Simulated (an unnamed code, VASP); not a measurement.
# BaS in two plane-wave programs, part 2 of 2

Aim: how closely do two programs agree when they are given the same cell, functional and k mesh?

VASP 6.6.1 and the unnamed code.

So far: Set-up; the unnamed code: relaxation of cell and atoms, r2SCAN with rVV10.

### 3. VASP: relaxation of cell and atoms, r2SCAN with rVV10

Level of this step: r2SCAN with rVV10; plane waves and PAW (Ba_sv, S) (VASP).

The same cell, functional, mesh and smearing now go to VASP, with its own data sets and cutoff.

Lines of VASP's logs that name or quote its potential files are left out.

The input, INCAR:

```
SYSTEM = BaS
PREC = Accurate
ENCUT = 450
EDIFF = 1E-06
NELM = 100
ISMEAR = 0
SIGMA = 0.03
LREAL = .FALSE.
ALGO = Normal
METAGGA = R2SCAN
LUSE_VDW = .TRUE.
IVDW_NL = 2
BPARAM = 11.95
CPARAM = 0.0093
LASPH = .TRUE.
NBANDS = 14
LORBIT = 11
LWAVE = .FALSE.
LCHARG = .FALSE.
KPAR = 2
IBRION = 2
NSW = 50
ISIF = 3
EDIFFG = -0.01
```

The input, POSCAR:

```
BaS
1.0
    0.0000000000      3.1937500000      3.1937500000
    3.1937500000      0.0000000000      3.1937500000
    3.1937500000      3.1937500000      0.0000000000
Ba S
1 1
Direct
    0.0000000000      0.0000000000      0.0000000000
    0.5000000000      0.5000000000      0.5000000000
```

The input, KPOINTS:

```
Automatic mesh
0
Gamma
6 6 6
0 0 0
```

Potentials, in the order of the species: Ba_sv and S (PBE family, release 64).

Command:

```sh
$ mpirun -np 2 vasp_std
```

Numbers of over 12 decimals in the logs are rounded to 6 here.

Output:

```text
[banner, memory and clock lines left out]
running    2 mpi-ranks, on    1 nodes
 distrk:  each k-point on    1 cores,    2 groups
 distr:  one band on    1 cores,    1 groups

 POSCAR found type information on POSCAR BaS
 POSCAR found :  2 types and       2 ions
|                                                                             |
|               ----> ADVICE to this user running VASP <----                  |
|                                                                             |
|     You have switched on vdW-DFT.                                           |
|     This routine was written and supplied by Jiri Klimes. We recommend      |
|     that you carefully read and cite the following publications:            |
|       J. Klimes, D.R. Bowler, A. Michelides                                 |
|          J. Phys.: Cond Matt. 22 022201 (2010)                              |
|       J. Klimes, D.R. Bowler, A. Michelides                                 |
|          Phys. Rev. B. 83, 195131 (2011)                                    |
|     and references therein.                                                 |
|                                                                             |

|                                                                             |
|               ----> ADVICE to this user running VASP <----                  |
|                                                                             |
|     You enforced a specific xc type in the INCAR file but a different       |
|     [... a line on the potential file left out ...]
|     I HOPE YOU KNOW WHAT YOU ARE DOING!                                     |
|                                                                             |

 LDA part: xc-table for (None), standard interpolation
 POSCAR, INCAR and KPOINTS ok, starting setup
 FFT: planning ... GRIDC
 FFT: planning ... GRID_SOFT
 FFT: planning ... GRID
 WAVECAR not read
 entering main loop
       N       E                     dE             d eps       ncg     rms          rms(c)
Total rVV10 correction in eV:      0.3066080    16.8919676
Total rVV10 correction in eV:      0.3066080    16.8919676
DAV:   1     0.444353221289E+02    0.44435E+02   -0.63946E+03   448   0.906E+02
DAV:   2    -0.385277583186E+02   -0.82963E+02   -0.76012E+02   616   0.169E+02
DAV:   3    -0.429447118356E+02   -0.44170E+01   -0.43818E+01   576   0.416E+01
DAV:   4    -0.430411885465E+02   -0.96477E-01   -0.96453E-01   578   0.632E+00
DAV:   5    -0.430437611672E+02   -0.25726E-02   -0.25725E-02   588   0.870E-01    0.505E+00
Total rVV10 correction in eV:      0.3249043    16.8919676
Total rVV10 correction in eV:      0.3249043    16.8919676
DAV:   6    -0.388391851373E+02    0.42046E+01   -0.15504E+00   598   0.861E+00    0.374E+00
Total rVV10 correction in eV:      0.3473810    16.8919676
Total rVV10 correction in eV:      0.3473810    16.8919676
DAV:   7    -0.388298716708E+02    0.93135E-02   -0.41706E-01   574   0.412E+00    0.232E+00
Total rVV10 correction in eV:      0.3494162    16.8919676
Total rVV10 correction in eV:      0.3494162    16.8919676
DAV:   8    -0.388352252873E+02   -0.53536E-02   -0.50257E-02   528   0.154E+00    0.116E+00
Total rVV10 correction in eV:      0.3595500    16.8919676
Total rVV10 correction in eV:      0.3595500    16.8919676
DAV:   9    -0.388364100514E+02   -0.11848E-02   -0.82639E-03   490   0.884E-01    0.431E-01
Total rVV10 correction in eV:      0.3586913    16.8919676
Total rVV10 correction in eV:      0.3586913    16.8919676
DAV:  10    -0.388364144220E+02   -0.43706E-05   -0.69574E-04   630   0.151E-01    0.114E-01
Total rVV10 correction in eV:      0.3598325    16.8919676
Total rVV10 correction in eV:      0.3598325    16.8919676
DAV:  11    -0.388365878350E+02   -0.17341E-03   -0.16909E-04   490   0.132E-01    0.229E-02
Total rVV10 correction in eV:      0.3603557    16.8919676
Total rVV10 correction in eV:      0.3603557    16.8919676
DAV:  12    -0.388365634652E+02    0.24370E-04   -0.72039E-05   556   0.589E-02    0.109E-02
Total rVV10 correction in eV:      0.3603423    16.8919676
Total rVV10 correction in eV:      0.3603423    16.8919676
DAV:  13    -0.388365632699E+02    0.19534E-06   -0.59350E-06   526   0.168E-02
Total rVV10 correction in eV:      0.3603565    16.8919676
Total rVV10 correction in eV:      0.3603565    16.8919676
Total rVV10 correction in eV:      0.3603466    16.8919676
Total rVV10 correction in eV:      0.3603466    16.8919676
   1 F= -.38836563E+02 E0= -.38836563E+02  d E =-.388366E+02
 curvature:   0.00 expect dE= 0.000E+00 dE for cont linesearch  0.000E+00
 trial: gam= 0.00000 g(F)=  0.180E-63 g(S)=  0.761E-02 ort = 0.000E+00 (trialstep = 0.100E+01)
 search vector abs. value=  0.761E-02
 bond charge predicted
       N       E                     dE             d eps       ncg     rms          rms(c)
Total rVV10 correction in eV:      0.3596892    16.8919676
Total rVV10 correction in eV:      0.3596892    16.8919676
DAV:   1    -0.388670168585E+02   -0.30453E-01   -0.97741E-01   532   0.706E+00    0.113E+00
Total rVV10 correction in eV:      0.3631254    16.8919676
Total rVV10 correction in eV:      0.3631254    16.8919676
DAV:   2    -0.388452990736E+02    0.21718E-01   -0.51660E-02   514   0.160E+00    0.474E-01
Total rVV10 correction in eV:      0.3653240    16.8919676
Total rVV10 correction in eV:      0.3653240    16.8919676
DAV:   3    -0.388388035152E+02    0.64956E-02   -0.18178E-02   616   0.907E-01    0.256E-01
Total rVV10 correction in eV:      0.3655292    16.8919676
Total rVV10 correction in eV:      0.3655292    16.8919676
DAV:   4    -0.388387881290E+02    0.15386E-04   -0.62556E-04   684   0.175E-01    0.177E-01
Total rVV10 correction in eV:      0.3659610    16.8919676
Total rVV10 correction in eV:      0.3659610    16.8919676
DAV:   5    -0.388388141156E+02   -0.25987E-04   -0.37886E-04   696   0.123E-01    0.541E-02
Total rVV10 correction in eV:      0.3660126    16.8919676
Total rVV10 correction in eV:      0.3660126    16.8919676
DAV:   6    -0.388388119439E+02    0.21716E-05   -0.95175E-06   508   0.260E-02    0.609E-03
Total rVV10 correction in eV:      0.3660521    16.8919676
Total rVV10 correction in eV:      0.3660521    16.8919676
DAV:   7    -0.388388094805E+02    0.24634E-05   -0.15091E-06   492   0.805E-03    0.247E-03
Total rVV10 correction in eV:      0.3660570    16.8919676
Total rVV10 correction in eV:      0.3660570    16.8919676
DAV:   8    -0.388388084897E+02    0.99086E-06   -0.19992E-07   284   0.345E-03
Total rVV10 correction in eV:      0.3660576    16.8919676
Total rVV10 correction in eV:      0.3660576    16.8919676
Total rVV10 correction in eV:      0.3660571    16.8919676
Total rVV10 correction in eV:      0.3660571    16.8919676
   2 F= -.38838808E+02 E0= -.38838808E+02  d E =-.224522E-02
 trial-energy change:   -0.002245  1 .order   -0.002325   -0.007612    0.002962
 step:   0.7106(harm=  0.7198)  dis= 0.00000  next Energy=   -38.839239 (dE=-0.268E-02)
 bond charge predicted
       N       E                     dE             d eps       ncg     rms          rms(c)
Total rVV10 correction in eV:      0.3662484    16.8919676
Total rVV10 correction in eV:      0.3662484    16.8919676
DAV:   1    -0.388416607292E+02   -0.28512E-02   -0.82354E-02   526   0.205E+00    0.337E-01
Total rVV10 correction in eV:      0.3652438    16.8919675
Total rVV10 correction in eV:      0.3652438    16.8919675
DAV:   2    -0.388397511986E+02    0.19095E-02   -0.41483E-03   502   0.461E-01    0.138E-01
Total rVV10 correction in eV:      0.3646128    16.8919675
Total rVV10 correction in eV:      0.3646128    16.8919675
DAV:   3    -0.388392066383E+02    0.54456E-03   -0.15460E-03   614   0.263E-01    0.783E-02
Total rVV10 correction in eV:      0.3645625    16.8919675
Total rVV10 correction in eV:      0.3645625    16.8919675
DAV:   4    -0.388392166941E+02   -0.10056E-04   -0.52053E-05   678   0.504E-02    0.534E-02
Total rVV10 correction in eV:      0.3644405    16.8919675
Total rVV10 correction in eV:      0.3644405    16.8919675
DAV:   5    -0.388392319624E+02   -0.15268E-04   -0.33418E-05   672   0.367E-02    0.158E-02
Total rVV10 correction in eV:      0.3644281    16.8919675
Total rVV10 correction in eV:      0.3644281    16.8919675
DAV:   6    -0.388392359725E+02   -0.40101E-05   -0.76774E-07   394   0.772E-03    0.178E-03
Total rVV10 correction in eV:      0.3644179    16.8919675
Total rVV10 correction in eV:      0.3644179    16.8919675
DAV:   7    -0.388392370515E+02   -0.10790E-05   -0.15452E-07   254   0.307E-03    0.491E-04
Total rVV10 correction in eV:      0.3644174    16.8919675
Total rVV10 correction in eV:      0.3644174    16.8919675
DAV:   8    -0.388392371235E+02   -0.71980E-07   -0.41680E-08   224   0.134E-03
Total rVV10 correction in eV:      0.3644168    16.8919675
Total rVV10 correction in eV:      0.3644168    16.8919675
Total rVV10 correction in eV:      0.3644164    16.8919675
Total rVV10 correction in eV:      0.3644164    16.8919675
   3 F= -.38839237E+02 E0= -.38839237E+02  d E =-.267385E-02
 curvature:  -0.36 expect dE=-0.273E-07 dE for cont linesearch -0.273E-07
 trial: gam=-0.00315 g(F)=  0.649E-60 g(S)=  0.759E-07 ort = 0.240E-04 (trialstep = 0.942E+00)
 search vector abs. value=  0.101E-09
 reached required accuracy - stopping structural energy minimisation
```

Parts of OUTCAR (step 3):

```text
ion  position               nearest neighbor table
   1  0.000  0.000  0.000-   2 3.19   2 3.19   2 3.19   2 3.19   2 3.19   2 3.19
   2  0.500  0.500  0.500-   1 3.19   1 3.19   1 3.19   1 3.19   1 3.19   1 3.19

  LATTYP: Found a face centered cubic cell.
 ALAT       =     6.3875000000

 Subroutine GETGRP returns: Found 48 space group operations
 (whereof 48 operations were pure point group operations)

The static configuration has the point symmetry O_h .

 Found     16 irreducible k-points:

   k-points           NKPTS =     16   k-points in BZ     NKDIM =     16   number of bands    NBANDS=     14

   dimension x,y,z NGX =    32 NGY =   32 NGZ =   32
   dimension x,y,z NGXF=    64 NGYF=   64 NGZF=   64

   ENCUT  =  450.0 eV  33.07 Ry    5.75 a.u.   7.81  7.81  7.81*2*pi/ulx,y,z

   NELECT =      16.0000    total number of electrons

 k-points in reciprocal lattice and weights: Automatic mesh
   0.00000000  0.00000000  0.00000000       0.005
   0.16666667  0.00000000  0.00000000       0.037
   0.33333333  0.00000000  0.00000000       0.037
   0.50000000  0.00000000  0.00000000       0.019
   0.16666667  0.16666667  0.00000000       0.028
   0.33333333  0.16666667  0.00000000       0.111
   0.50000000  0.16666667  0.00000000       0.111
  -0.33333333  0.16666667  0.00000000       0.111
  -0.16666667  0.16666667  0.00000000       0.056
[...]
-0.33333333  0.33333333  0.16666667       0.111
  -0.33333333  0.50000000  0.16666667       0.056

 average (electrostatic) potential at core
       1 -42.0219       2 -90.7254

 E-fermi :   1.2469

 k-point     1 :       0.0000    0.0000    0.0000
  band No.  band energies     occupation
    ...
      4     -10.3498      2.00000
      5      -9.6597      2.00000
      6       1.1162      2.00000
      7       1.1162      2.00000
      8       1.1162      2.00000
      9       5.1714      0.00000
     10       5.3926      0.00000
     11       5.3926      0.00000
     12       5.3926      0.00000
     13       6.4371      0.00000
    ...

 k-point     2 :       0.1667    0.0000    0.0000
  band No.  band energies     occupation
    ...
      4     -10.3585      2.00000
      5      -9.1585      2.00000
      6       0.4907      2.00000
      7       0.7895      2.00000
      8       0.7895      2.00000
      9       5.4171      0.00000
     10       5.8097      0.00000
     11       5.8097      0.00000
     12       6.1215      0.00000
     13       7.2113      0.00000
    ...

 k-point     3 :       0.3333    0.0000    0.0000
  band No.  band energies     occupation
    ...
      4     -10.3757      2.00000
      5      -8.5979      2.00000
      6      -0.4150      2.00000
      7       0.2753      2.00000
      8       0.2753      2.00000
      9       5.9462      0.00000
     10       6.9223      0.00000
     11       6.9223      0.00000
     12       7.5499      0.00000
     13       8.9832      0.00000
    ...

  Total        0.0010244      0.0010244      0.0010244      0.0000000      0.0000000      0.0000000
  in kB        0.0247766      0.0247766      0.0247766      0.0000000      0.0000000      0.0000000
  external PRESSURE =       0.0247766 kB  Pullay stress =       0.0000000 kB

  energy-cutoff  :      450.00
  volume of cell :       66.25
      direct lattice vectors                 reciprocal lattice vectors
    -0.000000000  3.211503744  3.211503744    -0.155690306  0.155690306  0.155690306
     3.211503744  0.000000000  3.211503744     0.155690306 -0.155690306  0.155690306
     3.211503744  3.211503744  0.000000000     0.155690306  0.155690306 -0.155690306

 POSITION                                       TOTAL-FORCE (eV/Angst)
 -----------------------------------------------------------------------------------
      0.00000      0.00000      0.00000         0.000000      0.000000     -0.000000
      3.21150      3.21150      3.21150        -0.000000     -0.000000      0.000000
 -----------------------------------------------------------------------------------
    total drift:                                0.000000     -0.000000     -0.000000

  FREE ENERGIE OF THE ION-ELECTRON SYSTEM (eV)
  ---------------------------------------------------
  free  energy   TOTEN  =       -38.8392371235 eV

  energy  without entropy=      -38.8392371235  energy(sigma->0) =      -38.83923712

 reached required accuracy - stopping structural energy minimisation

 total charge
# of ion       s       p       d       tot
------------------------------------------
    1        2.018   5.631   0.248   7.897
    2        1.309   2.447   0.000   3.756
--------------------------------------------------
tot          3.327   8.078   0.248  11.653

[... 3 further parts left out ...]
```

CONTCAR:

```
BaS
   1.00000000000000
    -0.0000000000000000    3.2115037443785872    3.2115037443785872
     3.2115037443785872    0.0000000000000000    3.2115037443785872
     3.2115037443785872    3.2115037443785872    0.0000000000000000
  Ba              S
     1     1
Direct
     0.0000000000000000    0.0000000000000000    0.0000000000000000
     0.5000000000000000    0.5000000000000000    0.5000000000000000
```

Harder data sets than Ba_sv exist (the GW ones), and pressures, volumes and forces can shift noticeably with them. The run keeps the 48 symmetry operations of its start, so it cannot find a distortion of lower symmetry.

### 4. Differences

Known differences besides the PAW data sets themselves: VASP keeps PBE cores, the unnamed code makes them for the functional; both relaxations stop at a tolerance, which leaves soft axes loose, and VASP keeps its plane-wave basis; the cutoff is 500 eV in the unnamed code and 450 eV in VASP; the unnamed code adds a Pulay correction to the stress that steers its cell, VASP none. Total energies have different zeros and are not compared.

The two programs side by side:

| quantity | unnamed code | VASP | difference |
| --- | --- | --- | --- |
| volume (Å³) | 65.33 | 66.25 | -1.38 % |
| edge a after relaxation, in the typed setting (Å) | 4.521 | 4.542 | -0.46 % |

The walks stopped with -0.03 GPa left in the unnamed code and 0.00 GPa in VASP; each walk ends within a tolerance, so the volume difference is uncertain by about these residues over the bulk modulus, most in soft cells.

A further unnamed-code single point at VASP's end cell gives -0.66 GPa where VASP has 0.00 GPa.

### 5. Outcome

| Property | Result |
| --- | --- |
| difference in volume (relaxation of cell and atoms, r2SCAN with rVV10) | -1.4 % |

**Reading.** The difference in volume is -1.4 % (relaxation of cell and atoms, r2SCAN with rVV10), beyond the 1.2 % picked in this series as the mark of a large difference, as far as the stopping tolerances let one tell. A pressure difference of -0.66 GPa at VASP's end cell goes with -1.4 % of volume. Differences of this kind measure data sets and numerical settings, not the functional's error against experiment.

[Lines on the potential files, build, host, timing and source positions are cut from VASP's logs without a mark.]

[Logs are printed without paths, hosts, clocks, repeated set-up lines and the standing remarks that a program may print on its own settings, such as how far it seeks lower states.]

[Hosts, paths, dates, database ids (printed as entryN), source tags and the programs' standing remarks are cut or masked in the printed files.]
